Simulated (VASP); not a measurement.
Mg$_{2}$Si (antifluorite): computed properties

All values below come from PBEsol GGA, VASP's PBE PAW potentials (set 64) (plane waves; VASP).

| Quantity | Value |
|---|---|
| space group | Fm-3m (225) |
| cell | a = b = c = 6.3216 Å, α = β = γ = 90.00° |
| volume per atom | 21.05 Å^3/atom |
| band gap (over mesh and band path) | 0.10 eV |
| smallest direct gap (over mesh and band path) | 1.90 eV |
| Hill bulk modulus | 56.8 GPa |
| Hill shear modulus | 44.3 GPa |
| Poisson's ratio | 0.191 |
| band-edge character | indirect, Γ to X |
| density | 2.02 g/cm³ |
| optical Γ-point spectrum (without LO–TO splitting) | 261 (×3), 283 (×3) cm⁻¹ |
| C11 | 117 GPa |
| C12 | 26.7 GPa |
| C44 | 43.7 GPa |

```yaml
crystal:
  lattice:
    - [0.00000, 3.16078, 3.16078]
    - [3.16078, 0.00000, 3.16078]
    - [3.16078, 3.16078, 0.00000]
  atoms:
    - { symbol: Mg, position: [0.25000, 0.25000, 0.25000] }
    - { symbol: Mg, position: [0.75000, 0.75000, 0.75000] }
    - { symbol: Si, position: [0.00000, 0.00000, 0.00000] }
```

Measured: gap 0.77 eV (computed value off by -0.67 eV), as given by Byungki Ryu et al., Journal of the Korean Physical Society (2019), arXiv:1905.06140; bulk modulus 55.0 GPa (computed value off by +3.3 %), as given by M. Råsander et al., The Journal of Chemical Physics (2015), arXiv:1505.02379. The calculation is for a static lattice, while the measured bulk modulus holds thermal and zero-point effects, which are part of the difference.

The compound is Mg2Si in the antifluorite structure. It was relaxed first. Symmetry was kept, so distortions that lower it aren't found.
